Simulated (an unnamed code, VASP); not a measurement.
# HfS2 in two plane-wave programs, part 3 of 3

Wanted: the spread between two codes on one cell, functional and k mesh. Of the first pair: The structure shown is the start of the unnamed-code relaxation below; VASP solves that cell, so the two are compared at the walk's first step.

VASP 6.6.1 and the unnamed code.

So far. Step 7 (VASP: single point, PBE, spin-orbit coupling, cell …): The run ends at a pressure of -0.36 GPa, with forces up to 0.051 eV/Å.

## Step 9: unnamed code: relaxation, PBE, spin-orbit coupling

Level of this step: the unnamed code beside VASP: Kohn-Sham DFT, plane waves, PBE, spin-orbit coupling (unnamed code).

The two programs are compared at the cell with which this relaxation starts, whose forces are those of its first step. The cell compared in this pair holds 80.26 Å³, against 77.89 Å³ for the pair before.

The structure compared here is the start of the unnamed-code relaxation; VASP solves that cell, so the two are compared at the walk's first step.

The input, input.yaml:

```yaml
crystal:
  lattice:
    - [3.6677569412, 0.0, 0.0]
    - [-1.8338784706, 3.176370686, 0.0]
    - [0.0, 0.0, 6.8894182718]
  atoms:
    - { symbol: Hf, position: [0.0, 0.0, 0.0] }
    - { symbol: S, position: [0.6666666667, 0.3333333333, 0.7890036986] }
    - { symbol: S, position: [0.3333333333, 0.6666666667, 0.2109963014] }
kpoints:
  mp_grid: { grid: [9, 9, 4] }
hamiltonian:
  xc: pbe
  pseudopotentials: { kind: paw_fr, paw: { folder: soft_1 } }
scf:
  occupations: { method: fixed }
output:
  forces: true
  stress: true
  eigenvalues: true
basis:
  ecutwfc: 600.0
magnetization:
  noncollinear: true
  spin_orbit: true
relax:
  adjacent_minimum: "off"
  f_tol: 0.001
  max_steps: 60
  cell: { stress_tol: 0.01, fix: [volume] }
```

Run with:

```sh
$ dft run input.yaml --threads 4 --pin off --max-ram 15360MiB --backend cpu --events-out ev --progress --plain --runs-dir out
```

Numbers of over 12 decimals in the logs are rounded to 6 here.

What it wrote:

```text
[...]
Crystal: 3 atoms, lattice volume = 80.263 Å³
Basis set: ecut = 600 eV, 2685 PW (Γ), exchange–correlation on 60×60×120 points (8 copies of the dense FFT grid, shifted against one another)
Bands: 46, of which v1, the nominal top of the filled ones, is band 38 counted from 1 (37 counted from 0)
Symmetry: 12 space group operations + 12 with time reversal
[...]
--- Relaxed structure (6 steps of the walk, 6 accepted, 1 SCFs on fresh bases) ---
[...]
cell:  # Å, volume = 80.2628 Å³
    - [3.650024, 0, 1.3188845662128286e-18]
    - [-1.825012, 3.161014, -6.594422831064209e-19]
    - [2.4773581168300355e-18, 0, 6.956523]
  atoms:
    - { symbol: Hf, position: [0, 0, 0] }
    - { symbol: S, position: [0.666667, 0.333333, 0.792088] }
    - { symbol: S, position: [0.333333, 0.666667, 0.207912] }
[key lines of the parts left out:]
SCF converged after 9 iterations
Magnetization: |M| = 0.0000 μB,  M = (+0.0000, +0.0000, +0.0000) μB
Free energy (F): -17549.711286 eV
Fermi energy:    5.966615 eV
P = ⅓ Tr σ = -0.0226 GPa (-0.226 kbar)
```

Elapsed: 43 s, on 4 threads of AMD EPYC 9R14 (Zen 4), shared host; peak memory 1.1 GiB.

## Step 10: VASP: single point, PBE, spin-orbit coupling, start cell, pair 3

The same cell, functional and mesh now go to VASP, with its own data sets.

The input, INCAR:

```
SYSTEM = HfS2
PREC = Accurate
ENCUT = 400
EDIFF = 1E-06
NELM = 200
ISMEAR = 0
SIGMA = 0.01
LREAL = .FALSE.
ALGO = Normal
GGA = PE
LNONCOLLINEAR = .TRUE.
MAGMOM = 0 0 0 0 0 0 0 0 0
NBANDS = 34
GGA_COMPAT = .FALSE.
LASPH = .TRUE.
LSORBIT = .TRUE.
LMAXMIX = 4
LORBIT = 11
LWAVE = .FALSE.
LCHARG = .FALSE.
ISIF = 2
EFERMI = MIDGAP
KPAR = 2
```

The input, POSCAR:

```
HfS2
1.0
    3.6677570000      0.0000000000      0.0000000000
   -1.8338780000      3.1763710000      0.0000000000
    0.0000000000      0.0000000000      6.8894180000
Hf S
1 2
Direct
    0.0000000000      0.0000000000      0.0000000000
    0.6666666667      0.3333333333      0.7890036575
    0.3333333333      0.6666666667      0.2109963425
```

The input, KPOINTS:

```
Automatic mesh
0
Gamma
9 9 4
0 0 0
```

Potentials, in the order of the species: Hf_pv and S (PBE family, release 64).

Run with:

```sh
$ mpirun -np 2 vasp_ncl
```

What it wrote:

```text
[... set-up lines as in an earlier step ...]
 entering main loop
       N       E                     dE             d eps       ncg     rms          rms(c)
DAV:   1     0.987095347293E+02    0.98710E+02   -0.91378E+03  3172   0.922E+02
DAV:   2    -0.179159151189E+02   -0.11663E+03   -0.11157E+03  3764   0.236E+02
DAV:   3    -0.253575740654E+02   -0.74417E+01   -0.73776E+01  3734   0.520E+01
DAV:   4    -0.255162848483E+02   -0.15871E+00   -0.15849E+00  4020   0.878E+00
[...]
DAV:  14    -0.235743243277E+02   -0.24230E-05   -0.12801E-05  3570   0.206E-02    0.117E-02
DAV:  15    -0.235743259210E+02   -0.15933E-05   -0.20385E-06  3300   0.103E-02    0.634E-03
DAV:  16    -0.235743260478E+02   -0.12678E-06   -0.14119E-07  2228   0.253E-03
   1 F= -.23574326E+02 E0= -.23574326E+02  d E =0.000000E+00  mag=    -0.0000    -0.0000     0.0000
```

OUTCAR, selected parts (step 10):

```text
  Total       -0.8325399     -0.8325400     -0.6842723     -0.0000001     -0.0000000      0.0000000
  in kB      -16.6188629    -16.6188656    -13.6591996     -0.0000026     -0.0000000      0.0000000
  external PRESSURE =     -15.6323094 kB  Pullay stress =       0.0000000 kB

 POSITION                                       TOTAL-FORCE (eV/Angst)
 -----------------------------------------------------------------------------------
      0.00000      0.00000      0.00000         0.000000      0.000000      0.000000
      1.83388      1.05879      5.43578        -0.000000      0.000000      0.224454
      0.00000      2.11758      1.45364         0.000000      0.000000     -0.224454
 -----------------------------------------------------------------------------------
    total drift:                               -0.000000      0.000000      0.000000

  FREE ENERGIE OF THE ION-ELECTRON SYSTEM (eV)
  ---------------------------------------------------
  free  energy   TOTEN  =       -23.5743260478 eV

  energy  without entropy=      -23.5743260478  energy(sigma->0) =      -23.57432605

 magnetization (x)
# of ion       s       p       d       tot
------------------------------------------
    1        0.000  -0.000   0.000   0.000
    2        0.000   0.000   0.000   0.000
    3        0.000   0.000   0.000   0.000
--------------------------------------------------
tot          0.000  -0.000   0.000   0.000

 magnetization (y)
# of ion       s       p       d       tot
------------------------------------------
    1        0.000   0.000   0.000   0.000
    2       -0.000   0.000   0.000  -0.000
    3        0.000   0.000   0.000   0.000
--------------------------------------------------
tot         -0.000   0.000   0.000  -0.000

 magnetization (z)
# of ion       s       p       d       tot
------------------------------------------
    1        0.000  -0.000   0.000  -0.000
    2        0.000   0.000   0.000   0.000
    3        0.000   0.000   0.000   0.000
--------------------------------------------------
tot          0.000  -0.000   0.000  -0.000

[... 1 part as in an earlier step ...]

[... 2 further parts left out ...]
[key lines of the parts left out:]
E-fermi :   2.2551
```

The run ends at a pressure of -1.56 GPa, with forces up to 0.22 eV/Å.

## Step 11: Comparison

What differs besides the data sets and the points named for the pairs above, as far as they apply: the data sets hold 38 valence electrons in the unnamed code (on its PAW fully relativistic soft_1 files) and 22 in VASP. Total energies have different zeros and are not compared.

Forces (eV/Å; atoms numbered as in POSCAR):

| atom | unnamed code x, y, z | VASP x, y, z |
| --- | --- | --- |
| Hf1 | 0.000, 0.000, 0.000 | 0.000, 0.000, 0.000 |
| S2 | 0.000, 0.000, 0.175 | 0.000, 0.000, 0.224 |
| S3 | 0.000, 0.000, -0.175 | 0.000, 0.000, -0.224 |

The forces differ by 23 meV/Å r.m.s., which is 21.9 % of the r.m.s. force of 0.106 eV/Å (both taken over all components).

## Step 12: Summary of results

| Item | Value |
| --- | --- |
| r.m.s. force difference (single point, PBE, spin-orbit coupling, start cell, pair 1) | 23 meV/Å |
| r.m.s. force difference (single point, PBE, spin-orbit coupling, cell relaxed in part, pair 2) | 24 meV/Å |
| r.m.s. force difference (single point, PBE, spin-orbit coupling, start cell, pair 3) | 23 meV/Å |

In words: The r.m.s. force difference is 24 meV/Å (single point, PBE, spin-orbit coupling, cell relaxed in part, pair 2), beyond the 12 meV/Å picked in this series as the mark of a large difference. The data sets hold unlike numbers of valence electrons (38 in the unnamed code and 22 in VASP), so part of the differences may come from the potentials. For single point, PBE, spin-orbit coupling, start cell, pair 1, no further run moves any of the tabulated differences by more than a quarter of its size. What causes the difference of the single point, PBE, spin-orbit coupling, cell relaxed in part, pair 2 pair stays open here. What causes the difference of the single point, PBE, spin-orbit coupling, start cell, pair 3 pair stays open here. 1 further pair of this series is not shown here. How closely two codes agree says nothing of how well the functional describes the real material.

[Lines on the potential files, build, host, timing and source positions are cut from VASP's logs without a mark.]

[Logs are printed without paths, hosts, clocks, repeated set-up lines and the standing remarks that a program may print on its own settings, such as how far it seeks lower states.]

[Hosts, paths, dates, database ids (printed as entryN), source tags and the programs' standing remarks are cut or masked in the printed files.]

[VASP runs that did not converge can be left out without a line of their own.]
